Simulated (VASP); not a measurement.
# LaTeCl (P4/nmm) in VASP: electric field gradients with PBEsol

Aim: the electric field gradients of LaTeCl with PBEsol.

All numbers are computed with VASP 6.6.1; they aren't measurements. Logs are shortened: lines on timing, memory, paths and dates and some standing lists are left out, and cuts for length are marked.

## Step 1: The cell of the first run

The structure is tetragonal, space group P4/nmm (No. 129). Conventional cell: a = 4.555 Å, b = 4.555 Å, c = 8.320 Å, α = 90.00°, β = 90.00°, γ = 90.00°. La (site symmetry 4mm) has 4 Cl at 3.03 Å and 5 Te at 3.30 to 3.37 Å within 4.0 Å. Te (site symmetry 4mm) has 5 La at 3.30 to 3.37 Å and 4 Cl at 3.78 Å and 4 Te at 3.96 Å within 4.3 Å. Cl (site symmetry -4m2) has 4 La at 3.03 Å and 4 Cl at 3.22 Å and 4 Te at 3.78 Å within 4.0 Å.

## Step 2: Electric field gradients, PBEsol

INCAR

```
SYSTEM = LaTeCl
  PREC = Accurate
  ENCUT = 400
  EDIFF = 1E-8
  ISMEAR = 0
  SIGMA = 0.01
  LREAL = .FALSE.
  LASPH = .TRUE.
  NELM = 200
  ALGO = Normal
  ISIF = 2
  LWAVE = .FALSE.
  LCHARG = .FALSE.
  GGA = PS
  LEFG = .TRUE.
  NBANDS = 33
  GGA_COMPAT = .FALSE.
  LMAXMIX = 6
```

KPOINTS

```
regular mesh
0
G
  4 4 2
  0 0 0
```

POSCAR

```
LaTeCl
1.0
    4.5552100000      0.0000000000      0.0000000000
    0.0000000000      4.5552100000      0.0000000000
    0.0000000000      0.0000000000      8.3201150000
La Te Cl
2 2 2
Direct
    1.0000000000      0.5000000000      0.7591020000
    0.5000000000      0.0000000000      0.2408980000
    1.0000000000      0.5000000000      0.3619310000
    0.5000000000      0.0000000000      0.6380690000
    1.0000000000      0.0000000000      0.0000000000
    0.5000000000      0.5000000000      0.0000000000
```

Potentials or basis: VASP PAW PBE potentials, release 64 (La, Te, Cl).

The run is started by

```bash
> cat potpaw_PBE.64/La/POTCAR potpaw_PBE.64/Te/POTCAR potpaw_PBE.64/Cl/POTCAR > POTCAR
> mpirun -np 1 vasp_std > vasp.out
```

OUTCAR:

```text
SYSTEM = LaTeCl
   PREC = Accurate
   ENCUT = 400
   EDIFF = 1E-8
   ISMEAR = 0
   LREAL = .FALSE.
   LASPH = .TRUE.
   NELM = 200
   ISIF = 2
   GGA = PS

 ion  position               nearest neighbor table
   1  0.000  0.500  0.759-   5 3.03   6 3.03   5 3.03   6 3.03   3 3.30   4 3.37   4 3.37   4 3.37
                             4 3.37
   2  0.500  0.000  0.241-   5 3.03   6 3.03   6 3.03   5 3.03   4 3.30   3 3.37   3 3.37   3 3.37
                             3 3.37
   3  0.000  0.500  0.362-   1 3.30   2 3.37   2 3.37   2 3.37   2 3.37
   4  0.500  0.000  0.638-   2 3.30   1 3.37   1 3.37   1 3.37   1 3.37
   5  0.000  0.000  0.000-   1 3.03   2 3.03   1 3.03   2 3.03
   6  0.500  0.500  0.000-   1 3.03   2 3.03   2 3.03   1 3.03

  LATTYP: Found a simple tetragonal cell.
 ALAT       =     4.5552100000
 C/A-ratio  =     1.8265052544

  Lattice vectors:

 A1 = (   4.5552100000,   0.0000000000,   0.0000000000)
 A2 = (   0.0000000000,   4.5552100000,   0.0000000000)
 A3 = (   0.0000000000,   0.0000000000,   8.3201150000)

Analysis of symmetry for initial positions (statically):
=====================================================================
 Subroutine PRICEL returns:
 Original cell was already a primitive cell.

 Routine SETGRP: Setting up the symmetry group for a
 simple tetragonal supercell.

 Subroutine GETGRP returns: Found 16 space group operations
 (whereof  8 operations were pure point group operations)
 out of a pool of 16 trial point group operations.

The static configuration has the point symmetry D_2d.
 The point group associated with its full space group is D_4h.

Analysis of symmetry for dynamics (positions and initial velocities):
=====================================================================
 Subroutine PRICEL returns:
 Original cell was already a primitive cell.

 Routine SETGRP: Setting up the symmetry group for a
 simple tetragonal supercell.

 Subroutine GETGRP returns: Found 16 space group operations
 (whereof  8 operations were pure point group operations)
 out of a pool of 16 trial point group operations.

The dynamic configuration has the point symmetry D_2d.
 The point group associated with its full space group is D_4h.

 Subroutine INISYM returns: Found 16 space group operations
 (whereof  8 operations are pure point group operations),
 and found     1 'primitive' translations

----------------------------------------------------------------------------------------

                                     Primitive cell

  volume of cell :     172.6419

  direct lattice vectors                    reciprocal lattice vectors
     4.555210000  0.000000000  0.000000000     0.219528847  0.000000000  0.000000000
     0.000000000  4.555210000  0.000000000     0.000000000  0.219528847  0.000000000
     0.000000000  0.000000000  8.320115000     0.000000000  0.000000000  0.120190646

  length of vectors
     4.555210000  4.555210000  8.320115000     0.219528847  0.219528847  0.120190646

  position of ions in fractional coordinates (direct lattice)
     0.000000000  0.500000000  0.759102000
     0.500000000  0.000000000  0.240898000
     0.000000000  0.500000000  0.361931000
     0.500000000  0.000000000  0.638069000
     0.000000000  0.000000000  0.000000000
     0.500000000  0.500000000  0.000000000

  ion indices of the primitive-cell ions
   primitive index   ion index
                 1           1
                 2           2
                 3           3
                 4           4
                 5           5
                 6           6

----------------------------------------------------------------------------------------

 KPOINTS: regular mesh

Automatic generation of k-mesh.
 Grid dimensions read from file:
 generate k-points for:    4    4    2

 Generating k-lattice:

  Cartesian coordinates                     Fractional coordinates (reciprocal lattice)
     0.054882212  0.000000000  0.000000000     0.250000000  0.000000000  0.000000000
     0.000000000  0.054882212  0.000000000     0.000000000  0.250000000  0.000000000
     0.000000000  0.000000000  0.060095323     0.000000000  0.000000000  0.500000000

  Length of vectors
     0.054882212  0.054882212  0.060095323

  Shift w.r.t. Gamma in fractional coordinates (k-lattice)
     0.000000000  0.000000000  0.000000000

 Subroutine IBZKPT returns following result:
 ===========================================

 Found     12 irreducible k-points:

 Following reciprocal coordinates:
            Coordinates               Weight
  0.000000  0.000000  0.000000      1.000000
  0.250000  0.000000  0.000000      4.000000
  0.500000  0.000000  0.000000      2.000000
  0.250000  0.250000  0.000000      4.000000
  0.500000  0.250000  0.000000      4.000000
  0.500000  0.500000  0.000000      1.000000
  0.000000  0.000000  0.500000      1.000000
  0.250000  0.000000  0.500000      4.000000
  0.500000  0.000000  0.500000      2.000000
  0.250000  0.250000  0.500000      4.000000
  0.500000  0.250000  0.500000      4.000000
  0.500000  0.500000  0.500000      1.000000
   k-points           NKPTS =     12   k-points in BZ     NKDIM =     12   number of bands    NBANDS=     33
   number of dos      NEDOS =    301   number of ions     NIONS =      6
   total plane-waves  NPLWV =  48600
   dimension x,y,z NGX =    30 NGY =   30 NGZ =   54
   dimension x,y,z NGXF=    60 NGYF=   60 NGZF=  108
   ions per type =               2   2   2
   NGX,Y,Z   is equivalent  to a cutoff of  10.95, 10.95, 10.79 a.u.
   NGXF,Y,Z  is equivalent  to a cutoff of  21.90, 21.90, 21.58 a.u.
 SYSTEM =  LaTeCl
   PREC   = accura    normal or accurate (medium, high low for compatibility)
   ISTART =      0    job   : 0-new  1-cont  2-samecut
   ICHARG =      2    charge: 1-file 2-atom 10-const
   ISPIN  =      1    spin polarized calculation?
   LNONCOLLINEAR =      F non collinear calculations
   LSORBIT =      F    spin-orbit coupling
   LASPH  =      T    aspherical Exc in radial PAW
   ENCUT  =  400.0 eV  29.40 Ry    5.42 a.u.   7.43  7.43 13.57*2*pi/ulx,y,z
   NELM   =    200;   NELMIN=  2; NELMDL= -5     # of ELM steps
   EDIFF  = 0.1E-07   stopping-criterion for ELM
   LREAL  =      F    real-space projection
   EDIFFG = 0.1E-06   stopping-criterion for IOM
   NSW    =      0    number of steps for IOM
   IBRION =     -1    ionic relax: 0-MD 1-quasi-New 2-CG
   NFREE  =      0    steps in history (QN), initial steepest desc. (CG)
   ISIF   =      2    stress and relaxation
   ISYM   =      2    0-nonsym 1-usesym 2-fastsym
   POTIM  = 0.5000    time-step for ionic-motion
   TEBEG  =    0.0;   TEEND  =   0.0 temperature during run
   PSTRESS=    0.0 pullay stress
   NELECT =      48.0000    total number of electrons
   NUPDOWN=      -1.0000    fix difference up-down
   EMIN   =  10.00;   EMAX   =-10.00  energy-range for DOS
   EFERMI =   0.00;   METHOD = LEGACY
   ISMEAR =     0;   SIGMA  =   0.01  broadening in eV -4-tet -1-fermi 0-gaus
   EFERMI_NEDOS =   21; number of points for ismear=-14 and -15
   IALGO  =     38    algorithm
   IMIX   =      4    mixing-type and parameters
     AMIX     =   0.40;   BMIX     =  1.00
     AMIX_MAG =   1.60;   BMIX_MAG =  1.00
  volume/ion in A,a.u.               =      28.77       194.17
  Fermi-wavevector in a.u.,A,eV,Ry     =   1.068497  2.019166 15.533571  1.141685
  Thomas-Fermi vector in A             =   2.204147
   LORBIT       =      0    0 simple, 1 ext, 2 COOP (PROOUT), +10 PAW based schemes
   GGA     = PS    functional components
   LHFCALC =     F    Hartree Fock is set to
   AEXX    =    0.0000 exact exchange contribution
   IVDW    =     0    specifies the selected vdW correction
   LEPSILON=     F    determine dielectric tensor
   LRPA    =     F    only Hartree local field effects (RPA)
 non-spin polarized calculation
 Gauss-broadening in eV      SIGMA  =   0.01
  energy-cutoff  :      400.00
  volume of cell :      172.64
 maximum number of plane-waves:      3168
 NGX is ok and might be reduce to    30
   NGX = 15   NGY = 15   NGZ = 27

 number of electron      47.9999981 magnetization

 Free energy of the ion-electron system (eV)
  ---------------------------------------------------
  ext. energy  EPLUGINS =         0.00000000
  ---------------------------------------------------
  free energy    TOTEN  =       -33.61466867 eV

  energy without entropy =      -33.61466867  energy(sigma->0) =      -33.61466867

 E-fermi :   6.4718     XC(G=0):  -9.7314

 val. band max:        6.3434386665   @ k =   0.0000   0.0000   0.0000
 cond. band min:       6.9268731024   @ k =   0.0000   0.0000   0.0000
 fundamental gap:      0.5834344359
 Fermi energy:         6.4718260720

 k-point     1 :       0.0000    0.0000    0.0000
  band No.  band energies     occupation
      1     -26.3824      2.00000
      2     -26.3759      2.00000
      3     -10.9080      2.00000
      4     -10.0548      2.00000
      5     -10.0402      2.00000
      6     -10.0402      2.00000
[... 25 lines left out ...]
     32       8.4437      0.00000
     33       8.5010      0.00000

 k-point     2 :       0.2500    0.0000    0.0000
  band No.  band energies     occupation
      1     -26.3779      2.00000
      2     -26.3732      2.00000
      3     -10.8084      2.00000
      4     -10.2781      2.00000
      5     -10.1328      2.00000
      6     -10.0700      2.00000
[... 25 lines left out ...]
     32       8.4603      0.00000
     33       8.4881      0.00000
[... 322 lines left out ...]
     32       8.4560      0.00000
     33       8.4945      0.00000

 k-point    12 :       0.5000    0.5000    0.5000
  band No.  band energies     occupation
      1     -26.3649      2.00000
      2     -26.3649      2.00000
      3     -10.6160      2.00000
      4     -10.6160      2.00000
      5     -10.1654      2.00000
      6     -10.1654      2.00000
[... 25 lines left out ...]
     32       8.4307      0.00000
     33       8.4967      0.00000

------------------------ aborting loop because EDIFF is reached ----------------------------------------

  FORCE on cell =-STRESS in cart. coord.  units (eV):
  Direction    XX          YY          ZZ          XY          YZ          ZX
  --------------------------------------------------------------------------------------
  -------------------------------------------------------------------------------------
  Total       -2.9205046     -2.9205046     -2.9460303      0.0000000      0.0000000     -0.0000000
  in kB      -27.1033106    -27.1033106    -27.3401976      0.0000000      0.0000000     -0.0000000
  external PRESSURE =     -27.1822729 kB  Pullay stress =       0.0000000 kB

 VOLUME and BASIS-vectors are now :
 -----------------------------------------------------------------------------
  energy-cutoff  :      400.00
  volume of cell :      172.64
      direct lattice vectors                 reciprocal lattice vectors
     4.555210000  0.000000000  0.000000000     0.219528847  0.000000000  0.000000000
     0.000000000  4.555210000  0.000000000     0.000000000  0.219528847  0.000000000
     0.000000000  0.000000000  8.320115000     0.000000000  0.000000000  0.120190646

 POSITION                                       TOTAL-FORCE (eV/Angst)
 -----------------------------------------------------------------------------------
      0.00000      2.27760      6.31582         0.000000     -0.000000      0.095590
      2.27760      0.00000      2.00430         0.000000      0.000000     -0.095590
      0.00000      2.27760      3.01131         0.000000      0.000000      0.020374
      2.27760      0.00000      5.30881         0.000000      0.000000     -0.020374
      0.00000      0.00000      0.00000         0.000000     -0.000000      0.000000
      2.27760      2.27760      0.00000         0.000000      0.000000      0.000000
 -----------------------------------------------------------------------------------
    total drift:                                0.000000      0.000000      0.000000

  FREE ENERGIE OF THE ION-ELECTRON SYSTEM (eV)
  ---------------------------------------------------
  free  energy   TOTEN  =       -33.6146686685 eV

  energy  without entropy=      -33.6146686685  energy(sigma->0) =      -33.61466867

 Electric field gradients (V/A^2)
---------------------------------------------------------------------
 ion       V_xx      V_yy      V_zz      V_xy      V_xz      V_yz
---------------------------------------------------------------------
   1      10.044    10.044   -20.088    -0.000     0.000    -0.000
   2      10.044    10.044   -20.088     0.000    -0.000     0.000
   3      45.460    45.460   -90.920     0.000    -0.000    -0.000
   4      45.460    45.460   -90.920     0.000     0.000     0.000
   5     -23.079   -23.079    46.157     0.000     0.000    -0.000
   6     -23.079   -23.079    46.157     0.000     0.000    -0.000
---------------------------------------------------------------------

 Electric field gradients after diagonalization (V/A^2)
 (convention: |V_zz| > |V_xx| > |V_yy|)
----------------------------------------------------------------------
 ion       V_xx      V_yy      V_zz     asymmetry (V_yy - V_xx)/ V_zz
----------------------------------------------------------------------
   1      10.044    10.044   -20.088       0.000
   2      10.044    10.044   -20.088       0.000
   3      45.460    45.460   -90.920       0.000
   4      45.460    45.460   -90.920       0.000
   5     -23.079   -23.079    46.157       0.000
   6     -23.079   -23.079    46.157       0.000
----------------------------------------------------------------------

           NMR quadrupolar parameters

 Cq : quadrupolar parameter    Cq=e*Q*V_zz/h
 eta: asymmetry parameters     (V_yy - V_xx)/ V_zz
 Q  : nuclear electric quadrupole moment in mb (millibarn)
----------------------------------------------------------------------
 ion       Cq(MHz)       eta       Q (mb)
----------------------------------------------------------------------
   1      -0.049       0.000       1.000
   2      -0.049       0.000       1.000
   3      -0.220       0.000       1.000
   4      -0.220       0.000       1.000
   5       0.112       0.000       1.000
   6       0.112       0.000       1.000
----------------------------------------------------------------------
```

Wall time 58 s (1 thread of Intel Xeon Platinum 8488C (Sapphire Rapids), shared host); peak memory 0.23 GiB.

What came out:

- Free energy: -33.6147 eV
- Pressure: -2.7 GPa
- Largest force: 0.096 eV/Å
- Band gap on the k mesh: 0.58 eV
- Largest electric field gradient by atom: La -20.1; Te -90.9; Cl +46.2 V/Å²

Forces on the atoms (eV/Å):
```
La   0.000  0.000  0.096
La   0.000  0.000 -0.096
Te   0.000  0.000  0.020
Te   0.000  0.000 -0.020
Cl   0.000  0.000  0.000
Cl   0.000  0.000  0.000
```

Electric field gradients, principal values (V/Å²):
```tsv
atom	least	middle	greatest (by size)
1 La	10.044	10.044	-20.088
2 La	10.044	10.044	-20.088
3 Te	45.460	45.460	-90.920
4 Te	45.460	45.460	-90.920
5 Cl	-23.079	-23.079	46.157
6 Cl	-23.079	-23.079	46.157
```

Caveat: without QUAD_EFG the Cq values of the log hold for a quadrupole moment of 1 mb, not for the nuclei; the PAW data sets were made with another functional, which shifts forces and pressure a little; spin-orbit coupling is left out, which moves the levels of the heavy elements. A k mesh can miss the band edges.
